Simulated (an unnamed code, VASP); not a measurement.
# Cross-check of AlAs between VASP and the unnamed code, part 2 of 2

Wanted: the spread between two codes on one cell, functional and k mesh. The cell is taken from a series of runs on this material, whose earlier steps may have relaxed, scaled, displaced or heated it; both programs get it as it stands.

VASP 6.6.1 and the unnamed code.

So far: The structure; VASP: zone-centre phonons, PBE.

### Step 3. The unnamed code: zone-centre phonons, PBE

Level of this step: the unnamed code beside VASP: Kohn-Sham DFT, plane waves, PBE (unnamed code).

The unnamed code runs on its PAW soft_1 files.

The same cell, functional and mesh now go to the unnamed code, which takes its cutoff from its data sets.

The input, input.yaml:

```yaml
crystal:
  lattice:
    - [0.0, 2.7494585096, 2.9683233458]
    - [2.7494585096, 0.0, 2.9683233458]
    - [2.7494585096, 2.7494585096, 0.0]
  atoms:
    - { symbol: Al, position: [0.0, 0.0, 0.0] }
    - { symbol: As, position: [0.75, 0.75, 0.75] }
kpoints:
  mp_grid: { grid: [12, 12, 12] }
hamiltonian:
  xc: pbe
  pseudopotentials: { kind: paw, paw: { folder: soft_1 } }
scf:
  occupations: { method: fixed }
output:
  eigenvalues: true
phonons:
  method: dfpt
  dielectric: true
  rigid_motions: translations
```

Command:

```
$ dft run input.yaml --threads 4 --pin off --max-ram 10240MiB --backend cpu --events-out ev --progress --plain --runs-dir out
```

Numbers of over 12 decimals in the logs are rounded to 6 here.

Output:

```text
Engine: dft, x86_64-unknown-linux-gnu
Pseudopotentials: kind: paw
Pseudopotential: Al, paw, valence charge 3, recommended cutoff 420 eV (normal), soft_1/Al.paw
Pseudopotential: As, paw, valence charge 15, recommended cutoff 420 eV (normal), soft_1/As.paw
Functional definition: PBE
  parameter kappa = 0.804
  parameter beta = 0.066725
  exchange = pbe_x(kappa = kappa, mu = beta*pi^2/3)
  correlation = pbe_c(beta = beta)
Crystal: 2 atoms, lattice volume = 44.878 Å³
Basis set: ecut = 420 eV, 901 PW (Γ), exchange–correlation on 60×60×60 points (8 copies of the dense FFT grid, shifted against one another)
Bands: 13, of which v1, the nominal top of the filled ones, is band 9 counted from 1 (8 counted from 0)
Symmetry: 8 space group operations
k-points: 868 of 1728 (irreducible under 1 space group operation, time reversal used)
Non-local potential: Al, projectors of the file, l = 0: 2, l = 1: 2, l = 2: 1
Non-local potential: As, projectors of the file, l = 0: 2, l = 1: 2, l = 2: 3, l = 3: 1
PAW form: soft (Blöchl's): semilocal exchange-correlation on the pseudo side does not see the compensation charge
PAW one-centre angular grid: Al, 110 points (default); XC on 64 Gauss nodes
PAW one-centre angular grid: As, 590 points (default); XC on 64 Gauss nodes
Initial density: superposition of atomic densities (chi_scale 0.1, normalization cell, long waves kept (reshape's long-wave potential 0.00 eV rms))
Initial wavefunctions: pseudopotential atomic-orbital guess
Functional: x = pbe(κ = 0.804, μ = 0.219515), c = pbe(β = 0.066725)
SCF iter   1: F=—  HF=-5394.703143 eV  |F-HF|=—  |Δ(HF+E_count)|=         —  Δρ=3.69e-2  dr2=6.85e-1  ethr=3.10e-3  ⟨swp⟩=4.5  Hψ=58029  notcnv=0  defer=1486
preconditioner: auto → none  [insulator: Δε(μ)=1.542 eV  Ē_g=10.134 eV  n_scr=14 (ndim 8)  ℏωp=15.7 eV  f_vac=0.000  ε∞_Penn≈3.4]
SCF iter   2: F=—  HF=-5394.582144 eV  |F-HF|=—  |Δ(HF+E_count)|=   1.21e-1  Δρ=1.68e-2  dr2=9.41e-2  ethr=3.10e-3  ⟨swp⟩=2.1  Hψ=20381  notcnv=0  defer=1614
SCF iter   3: F=—  HF=-5394.572614 eV  |F-HF|=—  |Δ(HF+E_count)|=   9.53e-3  Δρ=4.25e-3  dr2=9.26e-3  ethr=5.23e-4  ⟨swp⟩=2.9  Hψ=20750  notcnv=0  defer=1665
SCF iter   4: F=—  HF=-5394.569861 eV  |F-HF|=—  |Δ(HF+E_count)|=   2.75e-3  Δρ=8.39e-4  dr2=1.65e-4  ethr=5.14e-5  ⟨swp⟩=2.0  Hψ=20833  notcnv=0  defer=1735
SCF iter   5: F=—  HF=-5394.569908 eV  |F-HF|=—  |Δ(HF+E_count)|=   4.71e-5  Δρ=1.99e-4  dr2=7.01e-6  ethr=9.16e-7  ⟨swp⟩=2.3  Hψ=15485  notcnv=0  defer=1735
SCF iter   6: F=—  HF=-5394.569915 eV  |F-HF|=—  |Δ(HF+E_count)|=   6.18e-6  Δρ=2.34e-5  dr2=1.23e-7  ethr=3.90e-8  ⟨swp⟩=2.0  Hψ=13800  notcnv=0
SCF iter   7: F=—  HF=-5394.569915 eV  |F-HF|=—  |Δ(HF+E_count)|=   2.42e-8  Δρ=1.60e-6  dr2=1.28e-9  ethr=6.85e-10  ⟨swp⟩=2.0  Hψ=19096  notcnv=0
SCF iter   8: F=-5394.569915 eV  HF=-5394.569915 eV  |F-HF|=1.46e-11  |Δ(HF+E_count)|=   1.34e-9  Δρ=1.63e-7  dr2=1.10e-11  ethr=1.00e-12  ⟨swp⟩=7.9  Hψ=68077  notcnv=0
SCF 1 converged in 8 iterations: F = -5394.569915 eV  dr2 = 1.10e-11
  greatest PAW one-centre occupation: 0.999 electrons in one spin orbital (limit 2), on the As atom at site 1 (counted from 0), in its partial waves of l = 2
NSCF: frozen V_eff on 3 k-points
DFPT response loops at Γ: preconditioner auto → none (the input reference at scf.mixing.eps_inf says where Resta's filter doesn't serve); β = 0.50; Broyden in place of MSR1
── the response to a field inside a basis, on 12×12×12 k-points: an SCF that follows is theirs, and a resumed run solves both again ──
Bands: 10, of which v1, the nominal top of the filled ones, is band 9 counted from 1 (8 counted from 0)
k-points: 468 of 1728 (irreducible under 2 space group operations, time reversal used)
Initial density: handed on by an earlier stage of this run
Initial wavefunctions: pseudopotential atomic-orbital guess (no wavefunctions were taken with the density)
Eigensolver: Dense (468 Hₖ)
SCF iter   1: F=—  HF=-5394.568815 eV  |F-HF|=—  |Δ(HF+E_count)|=         —  Δρ=6.60e-5  dr2=7.00e-7  ethr=1.00e-1
preconditioner: auto → none  [insulator: Δε(μ)=1.250 eV  Ē_g=7.715 eV  n_scr=14 (ndim 8)  ℏωp=15.7 eV  f_vac=0.002  ε∞_Penn≈5.1]
SCF iter   2: F=—  HF=-5394.568816 eV  |F-HF|=—  |Δ(HF+E_count)|=   9.83e-7  Δρ=3.65e-5  dr2=2.39e-7  ethr=3.89e-9
SCF iter   3: F=-5394.568817 eV  HF=-5394.568817 eV  |F-HF|=5.77e-9  |Δ(HF+E_count)|=   4.35e-7  Δρ=8.06e-6  dr2=2.20e-8  ethr=1.33e-9
SCF 1 converged in 3 iterations: F = -5394.568817 eV  dr2 = 2.20e-8
DFPT response loops at Γ: mixed as the last ones told, above
WARN: field response: ε∞ stands inside a basis, on 12×12×12 points; the force constants stand on the 12×12×12 k-mesh, whose period is 13.31 times the interband length at k = (0.0000, 0.0000, 0.0000), direct gap 1.937 eV, under 14: take them and everything formed from them as unconverged, and compare with a denser kpoints.mp_grid
SCF converged after 8 iterations
Free energy (F): -5394.569915 eV
Harris-Foulkes:  -5394.569915 eV  (|F-HF|=1.46e-11)
Internal energy: -5394.569915 eV  (E = F + TS)
E sigma→0 (E₀):  -5394.569915 eV
Fermi energy:    6.374905 eV
--- Per-component energies (eV) ---
  E_band       = -269.055918
  E_kinetic    = 121.209858
  E_local      = -2370.881544  (includes V_loc(G=0)·N_el)
  E_nonlocal   = -383.128238
  E_hartree    = 1291.530712
  E_xc         = -108.475523
  E_vxc        = -103.419080  (∫ρ·V_xc dr)
  E_paw        = -2482.971339  (= ΣΔE_a)
  E_vpaw       = -115.898523  (= ΣTr[D̂ρ^β])
  E_aug_tail   = -0.000008  (compensation charges beyond the density's cutoff)
  E_ewald      = -1461.853832
  E_smearing   = -0.000000  (= −TS)
  E_closure    = 0.000000  (closes the sum)
  Σ components = -5394.569915   (vs F -5394.569915, Δ=0.00e0)
--- Band table (eV; the first three rows and the last of 868) ---
  k-point 0: bands = [... 5 lower, -5.6888, 5.9465, 6.3749, 6.3749, 8.3122, 10.5372, 10.5372, 10.6506]
  k-point 1: bands = [... 5 lower, -5.6192, 5.4041, 6.0411, 6.3150, 8.8386, 10.5580, 10.6780, 10.8644]
  k-point 2: bands = [... 5 lower, -5.4167, 4.1230, 5.7751, 6.1688, 9.0667, 10.8971, 11.0144, 11.5462]
  k-point 867: bands = [... 5 lower, -4.2445, 0.6288, 5.0744, 5.7357, 8.2737, 10.7913, 11.2509, 14.0525]
--- Phonons (Γ-DFPT): 4 representative perturbations + reference, on 868 of 1728 k-points (Σ response iterations 13) ---
  k mesh reduced under 1 symmetry operation, with k and −k counted as one. Each operation leaves every solved perturbation unchanged. A smaller set is not considered because the run solves the response to a homogeneous field
  ASR residual: 8.654e-5 → 0.000e0 eV/Å²; symmetrization residual: 2.034e-6 eV/Å²
  ASR residual per site (eV/Å²): 2.04e-5 8.65e-5
  Γ frequencies (cm⁻¹): 0.00 0.00 0.00 357.80 357.80 367.38
  ε∞ (high-frequency dielectric tensor):
        9.227011     0.000000     0.000000
        0.000000     9.227011     0.000000
        0.000000     0.000000     9.699302
  ε⁰ (static dielectric tensor: ions relaxed, cell fixed):
       11.011944     0.000000     0.000000
        0.000000    11.011944     0.000000
        0.000000     0.000000    12.018401
  ε⁰ − ε∞ (ionic part):
        1.784933    -0.000000     0.000000
       -0.000000     1.784933    -0.000000
        0.000000    -0.000000     2.319100
  softest optical mode at Γ: 357.80 cm⁻¹; the repairs (sum rule, projections) moved no ω² at Γ by more than (0.66 cm⁻¹)²
  Born effective charges Z* (e; rows j = field, columns β = displacement):
    site 0:
         2.03330   -0.00000    0.00000
        -0.00000    2.03330   -0.00000
         0.00000    0.00000    2.37972
    site 1:
        -2.03330    0.00000   -0.00000
         0.00000   -2.03330    0.00000
         0.00000    0.00000   -2.37972
  Z* charge neutrality: 1.212e-3 e pre-enforcement
  solved inside a basis spanned on kpoints, on 12×12×12 k-points, its susceptibility summed on 16×16×16: ε∞ is read to err by 2.8e-2, Z* by 1.7e-2 e (field_mesh: kpoints solves on kpoints); Z* is corrected for what the basis lacks
  optical modes at Γ without the LO–TO term, one row a degenerate level:
      ω (cm⁻¹)  modes    IR ((D/Å)²/amu)
        357.80      2             9.6163
        367.38      1             6.5861
  optical modes at Γ + LO–TO along q̂ = [1.0000, 0.0000, 0.0000]:
      ω (cm⁻¹)  modes    IR ((D/Å)²/amu)
        357.80      1             4.8081
        367.38      1             6.5861
        390.88      1             4.8081
  optical modes at Γ + LO–TO along q̂ = [0.0000, 1.0000, 0.0000]:
      ω (cm⁻¹)  modes    IR ((D/Å)²/amu)
        357.80      1             4.8081
        367.38      1             6.5861
        390.88      1             4.8081
  optical modes at Γ + LO–TO along q̂ = [0.0000, 0.0000, 1.0000]:
      ω (cm⁻¹)  modes    IR ((D/Å)²/amu)
        357.80      2             9.6163
        408.95      1             6.5861
```

It took 89 s on 4 threads of Intel Xeon Platinum 8375C at 2.90GHz (Ice Lake), shared host; peak memory 2 GiB.

### Step 4. Differences

Known differences besides the potentials themselves: fixed occupations in the unnamed code, narrow Gaussian smearing in VASP; VASP's response is taken on the typed mesh, the unnamed code refines its own for the field response alone; the data sets hold 18 valence electrons in the unnamed code (on its PAW soft_1 files) and 8 in VASP; the cutoff is 420 eV in the unnamed code and 500 eV in VASP. Total energies have different zeros and are not compared.

Both answers:

```csv
quantity,unnamed code,VASP,difference
ε∞ xx,9.23,9.30,-0.83 %
ε∞ yy,9.23,9.30,-0.83 %
ε∞ zz,9.70,9.75,-0.55 %
Born charge of Al1 (mean of the diagonal) (e),2.15,2.13,+0.02
Born charge of As2 (mean of the diagonal) (e),-2.15,-2.13,-0.02
optical mode 1 to 2 (cm⁻¹),357.8,359.2,-0.40 %
optical mode 3 (cm⁻¹),367.4,369.0,-0.44 %
```

Modes are paired by rising frequency, not by their patterns, so a pair may set unlike modes beside each other; they are those without the splitting of longitudinal modes.

### Step 5. Summary of results

- r.m.s. difference of the optical zone-centre modes, each program's sorted by frequency (zone-centre phonons, PBE): 1.5 cm⁻¹
- difference in ε∞ xx (zone-centre phonons, PBE): -0.8 %

The r.m.s. difference of the optical zone-centre modes, each program's sorted by frequency is 1.5 cm⁻¹ (zone-centre phonons, PBE). The data sets hold unlike numbers of valence electrons (18 in the unnamed code and 8 in VASP), so part of the differences may come from the potentials. Among the rows given in per cent, the largest difference of the zone-centre phonons, PBE pair is in ε∞ xx, -0.8 %. Such differences can come from data sets, numerical settings and the points named under the comparisons, not from the functional's error against experiment.

[Lines on the potential files, build, host, timing and source positions are cut from VASP's logs without a mark.]

[Logs are printed without paths, hosts, clocks, repeated set-up lines and the standing remarks that a program may print on its own settings, such as how far it seeks lower states.]

[Hosts, paths, dates, database ids (printed as entryN), source tags and the programs' standing remarks are cut or masked in the printed files.]

[VASP runs that did not converge can be left out without a line of their own.]
